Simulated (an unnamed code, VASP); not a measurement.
# KTaO3 in two plane-wave programs, part 2 of 2

Wanted: the spread between two codes on one cell, functional and k mesh. The cell is taken from a series of VASP runs on this material, whose earlier steps may have relaxed, scaled or displaced it; both programs get it as it stands.

VASP 6.6.1 and the unnamed code.

So far: Starting point; VASP: relaxation of cell and atoms, r2SCAN.

## Step 3: unnamed code: relaxation of cell and atoms, r2SCAN

Level of this step: the unnamed code beside VASP: Kohn-Sham DFT, plane waves, r2SCAN (unnamed code).

The unnamed code runs on its default PAW (the set named soft_2) files.

The same cell, functional, mesh and smearing now go to the unnamed code, which takes its cutoff from its data sets.

Input file input.yaml:

```yaml
crystal:
  lattice:
    - [3.9883, 0.0, 0.0]
    - [0.0, 3.9883, 0.0]
    - [0.0, 0.0, 3.9883]
  atoms:
    - { symbol: Ta, position: [0.0, 0.0, 0.0] }
    - { symbol: K, position: [0.5, 0.5, 0.5] }
    - { symbol: O, position: [0.0, 0.0, 0.5] }
    - { symbol: O, position: [0.0, 0.5, 0.0] }
    - { symbol: O, position: [0.5, 0.0, 0.0] }
hamiltonian:
  xc: r2scan
  pseudopotentials: { kind: paw }
kpoints:
  mp_grid: { grid: [6, 6, 6] }
scf:
  occupations: { method: gaussian, width: 0.03 }
relax:
  f_tol: 0.01
  max_steps: 60
  cell: { stress_tol: 0.05 }
output:
  forces: true
  stress: true
```

Started as:

```console
dft run input.yaml --threads 4 --pin off --max-ram 9216MiB --backend cpu --events-out ev --progress --plain --runs-dir out
```

Numbers of over 12 decimals in the logs are rounded to 6 here.

Output:

```text
Engine: dft, aarch64-unknown-linux-gnu
Pseudopotentials: kind: paw
Pseudopotential: Ta, paw, valence charge 13, recommended cutoff 500 eV (meta_gga), Ta.paw
Pseudopotential: K, paw, valence charge 9, recommended cutoff 500 eV (meta_gga), K.paw
Pseudopotential: O, paw, valence charge 6, recommended cutoff 500 eV (meta_gga), O.paw
Functional definition: r2SCAN
  parameter k0 = 0.174
  parameter k1 = 0.065
  parameter a1 = 4.9479
  exchange = r2scan_x(k0 = k0, k1 = k1, a1 = a1)
  correlation = r2scan_c
Crystal: 5 atoms, lattice volume = 63.440 Å³
Basis set: ecut = 500 eV, 1575 PW (Γ), exchange–correlation on 120×120×120 points (64 copies of the dense FFT grid, shifted against one another)
Bands: 25, of which v1, the nominal top of the filled ones, is band 20 counted from 1 (19 counted from 0)
Symmetry: 48 space group operations
Space group: Pm-3m (ITA 221), of the structure as read, at distance tolerance 4.0e-5 Å
k-points: 20 of 216
Non-local potential: Ta, projectors of the file, l = 0: 3, l = 1: 2, l = 2: 2, l = 3: 1
Non-local potential: K, projectors of the file, l = 0: 3, l = 1: 2, l = 2: 2
Non-local potential: O, projectors of the file, l = 0: 2, l = 1: 2, l = 2: 1
PAW form: soft (Blöchl's): semilocal exchange-correlation on the pseudo side does not see the compensation charge
PAW frozen core: Ta, regenerated for the run's functional (the file was generated under x = pbe(κ = 0.804, μ = 0.219515), c = pbe(β = 0.066725))
PAW frozen core: K, regenerated for the run's functional (the file was generated under x = pbe(κ = 0.804, μ = 0.219515), c = pbe(β = 0.066725))
PAW frozen core: O, regenerated for the run's functional (the file was generated under x = pbe(κ = 0.804, μ = 0.219515), c = pbe(β = 0.066725))
PAW one-centre angular grid: Ta, 590 points (default); XC on 160 Gauss nodes
PAW one-centre angular grid: K, 302 points (default); XC on 160 Gauss nodes
PAW one-centre angular grid: O, 302 points (default); XC on 160 Gauss nodes
Initial density: superposition of atomic densities (neutral atoms: chi_scale 0, normalization atom), corrected by the library's trained network
Initial wavefunctions: pseudopotential atomic-orbital guess
Functional: x = r2scan, c = r2scan; τ floored in thin density (d = 2e-4 eV/Å³)
SCF iter   1: F=—  HF=-13199.317450 eV  |F-HF|=—  |Δ(HF+E_count)|=         —  Δρ=1.01e-2  dr2=7.51e-2  dr2_τ=2.48e-1  ethr=1.77e-3  ⟨swp⟩=6.2  Hψ=2490  notcnv=0
preconditioner: auto → Resta (q_TF=auto, 2.526 Å⁻¹)  ε∞=4.2  [insulator: Δε(μ)=2.853 eV  Ē_g=14.166 eV  σ=0.030 eV  W_gap=1.00  n_scr=18 (ndim 8)  ℏωp=25.5 eV  f_vac=0.013  D(μ)=0.00/eV (n_scr^D=0)  ε∞_Penn≈4.2]
SCF iter   2: F=—  HF=-13199.385641 eV  |F-HF|=—  |Δ(HF+E_count)|=   6.82e-2  Δρ=5.15e-3  dr2=6.98e-3  dr2_τ=3.60e-3  ethr=1.88e-4  ⟨swp⟩=2.3  Hψ=1047  notcnv=0  defer=20
SCF iter   3: F=—  HF=-13199.385843 eV  |F-HF|=—  |Δ(HF+E_count)|=   2.02e-4  Δρ=2.09e-3  dr2=1.68e-3  dr2_τ=1.84e-4  ethr=1.75e-5  ⟨swp⟩=1.1  Hψ=481  notcnv=0  defer=20
SCF iter   4: F=—  HF=-13199.385799 eV  |F-HF|=—  |Δ(HF+E_count)|=   4.43e-5  Δρ=2.70e-4  dr2=2.60e-5  dr2_τ=5.50e-6  ethr=4.19e-6  ⟨swp⟩=2.9  Hψ=853  notcnv=0  defer=20
SCF iter   5: F=—  HF=-13199.385813 eV  |F-HF|=—  |Δ(HF+E_count)|=   1.39e-5  Δρ=7.62e-5  dr2=4.18e-6  dr2_τ=2.62e-7  ethr=6.49e-8  ⟨swp⟩=2.6  Hψ=899  notcnv=0  defer=20
SCF iter   6: F=—  HF=-13199.385813 eV  |F-HF|=—  |Δ(HF+E_count)|=   8.74e-8  Δρ=1.50e-5  dr2=1.35e-7  dr2_τ=1.84e-8  ethr=1.05e-8  ⟨swp⟩=2.0  Hψ=759  notcnv=0  defer=20
SCF iter   7: F=-13199.385813 eV  HF=-13199.385813 eV  |F-HF|=2.76e-9  |Δ(HF+E_count)|=   1.42e-8  Δρ=4.02e-6  dr2=1.03e-8  dr2_τ=4.34e-10  ethr=2.50e-10  ⟨swp⟩=4.1  Hψ=1543  notcnv=0
SCF 1 converged in 7 iterations: F = -13199.385813 eV  dr2 = 1.03e-8
  greatest PAW one-centre occupation: 0.998 electrons in one spin orbital (limit 2), on the Ta atom at site 0 (counted from 0), in its partial waves of l = 0
relax step   1: F+E_penalty+E_count = -13199.38581263 eV  Δ(F+E_penalty+E_count) = +0.000e0 eV  max|allowed force component| = 2.495e-29 eV/Å  Δτ_max = 0.0000 Å  P = +0.296 GPa  Ω = 63.440 Å³  (7 SCF iters, dr2 threshold 1.00e-7 eV, accepted)
[...]
relax step   2: F+E_penalty+E_count = -13199.38584089 eV  Δ(F+E_penalty+E_count) = -2.826e-5 eV  max|allowed force component| = 5.160e-30 eV/Å  Δτ_max = 0.0000 Å  P = -0.074 GPa  Ω = 63.553 Å³  energy of the carried Pulay correction = -4.946e-5 eV  (5 SCF iters, dr2 threshold 2.20e-7 eV, accepted)
[...]
relax step   3: F+E_penalty+E_count = -13199.38585608 eV  Δ(F+E_penalty+E_count) = -1.519e-5 eV  max|allowed force component| = 3.241e-30 eV/Å  Δτ_max = 0.0000 Å  P = -0.001 GPa  Ω = 63.530 Å³  energy of the carried Pulay correction = -3.954e-5 eV  (4 SCF iters, dr2 threshold 1.38e-8 eV, accepted)
[...]
relax step   4: F+E_penalty+E_count = -13199.38587831 eV  Δ(F+E_penalty+E_count) = -2.223e-5 eV  max|allowed force component| = 4.575e-30 eV/Å  Δτ_max = 0.0000 Å  P = -0.000 GPa  Ω = 63.530 Å³  stress off target by 3.76e-4 GPa  SCF on the basis re-selected at this cell (its energy is not comparable with the rows above)  (4 SCF iters)
basis re-selected at this cell: Δ(F+E_penalty+E_count) = -2.223e-5 eV, ΔP = +0.000 GPa vs the last step (what re-selecting the basis moved, of the pressure what is left beyond the Pulay correction that the steps carried, after the strain that the cell walked since its last selection, with what the two solves' SCF thresholds leave and, on support functions, any second-order correction that the steps lacked; it is no m [...]
SCF converged after 4 iterations
Free energy (F): -13199.385878 eV
Harris-Foulkes:  -13199.385878 eV  (|F-HF|=5.46e-12)
Internal energy: -13199.385878 eV  (E = F + TS)
E sigma→0 (E₀):  -13199.385878 eV
Fermi energy:    9.692422 eV
--- Per-component energies (eV) ---
  E_band       = -289.470276
  E_kinetic    = 1149.440245
  E_local      = -2224.294127  (includes V_loc(G=0)·N_el)
  E_nonlocal   = 168.534267
  E_hartree    = 778.769746
  E_xc         = -559.899518
  E_vxc        = -726.487556  (∫ρ·V_xc dr)
  E_paw        = -9690.885894  (= ΣΔE_a)
  E_vpaw       = -256.488531  (= ΣTr[D̂ρ^β])
  E_aug_tail   = 0.003110  (compensation charges beyond the density's cutoff)
  E_vtau       = 42.282961  (kinetic-family band-sum trace: ∫τ·v_τ [+ j·A + Jᵃ·Aᵃ] dr)
  E_ewald      = -2820.005419
  E_core_change = -1.048288  (= ΣΔE_core)
  E_smearing   = -0.000000  (= −TS)
  E_closure    = 0.000000  (closes the sum)
  Σ components = -13199.385878   (vs F -13199.385878, Δ=0.00e0)
--- Forces (eV/Å), atoms counted from 1 ---
  atom   1  Ta     0.00000000    -0.00000000    -0.00000000
  atom   2  K      0.00000000     0.00000000    -0.00000000
  atom   3  O      0.00000000     0.00000000    -0.00000000
  atom   4  O     -0.00000000    -0.00000000     0.00000000
  atom   5  O     -0.00000000     0.00000000    -0.00000000
  max |Σ_I F_I| component: 4.11e-30 eV/Å
--- Stress (GPa, compression-positive) ---
       -0.000376      -0.000000       0.000000
       -0.000000      -0.000376       0.000000
        0.000000       0.000000      -0.000376
  P = ⅓ Tr σ = -0.0004 GPa (-0.004 kbar)
--- Relaxed structure (3 steps of the walk, 3 accepted, 1 SCFs on fresh bases) ---
  F+E_penalty+E_count = -13199.38587831 eV   max|allowed force component| = 4.575e-30 eV/Å   (the final SCF, on the basis selected at the relaxed cell)
  cell:  # Å, volume = 63.5300 Å³
    - [3.990184, 0.0, 0]
    - [0, 3.990184, 0.0]
    - [0.0, 0.0, 3.990184]
  atoms:
    - { symbol: Ta, position: [0, 0, 0] }
    - { symbol: K, position: [0.5, 0.5, 0.5] }
    - { symbol: O, position: [0, 0, 0.5] }
    - { symbol: O, position: [0, 0.5, 0] }
    - { symbol: O, position: [0.5, 0, 0] }
```

Run time: 3.8 s. Hardware: 4 threads of Arm Neoverse V2, shared host; peak memory 0.49 GiB.

## Step 4: Differences

Known differences besides the potentials themselves: VASP keeps PBE cores, the unnamed code makes them for the functional; both relaxations stop at a tolerance, which leaves soft axes loose, and VASP keeps its plane-wave basis; the data sets hold 40 valence electrons in the unnamed code (default PAW (the set named soft_2) files) and 38 in VASP; the cutoff is 500 eV in the unnamed code and 520 eV in VASP; the unnamed code adds a Pulay correction to the stress that steers its cell, VASP none. Total energies have different zeros and are not compared.

Compared:

| quantity | unnamed code | VASP | difference |
| --- | --- | --- | --- |
| volume (Å³) | 63.53 | 63.80 | -0.43 % |
| edge a after relaxation, in the typed setting (Å) | 3.990 | 3.996 | -0.14 % |

The walks stopped with 0.00 GPa left in the unnamed code and 0.01 GPa in VASP; each walk ends within a tolerance, so the volume difference is uncertain by about these residues over the bulk modulus, most in soft cells.

## Step 5: Summary of results

```json
{
  "difference in volume (relaxation of cell and atoms, r2SCAN)": "-0.43 %"
}
```

**Reading.** The difference in volume is -0.43 % (relaxation of cell and atoms, r2SCAN), within the 1.2 % picked in this series as the mark of a large difference, as far as the stopping tolerances let one tell. Such differences can come from data sets, numerical settings and the points named under the comparisons, not from the functional's error against experiment.

[Lines on the potential files, build, host, timing and source positions are cut from VASP's logs without a mark.]

[Logs are printed without paths, hosts, clocks, repeated set-up lines and the standing remarks that a program may print on its own settings, such as how far it seeks lower states.]

[Hosts, paths, dates, database ids (printed as entryN), source tags and the programs' standing remarks are cut or masked in the printed files.]
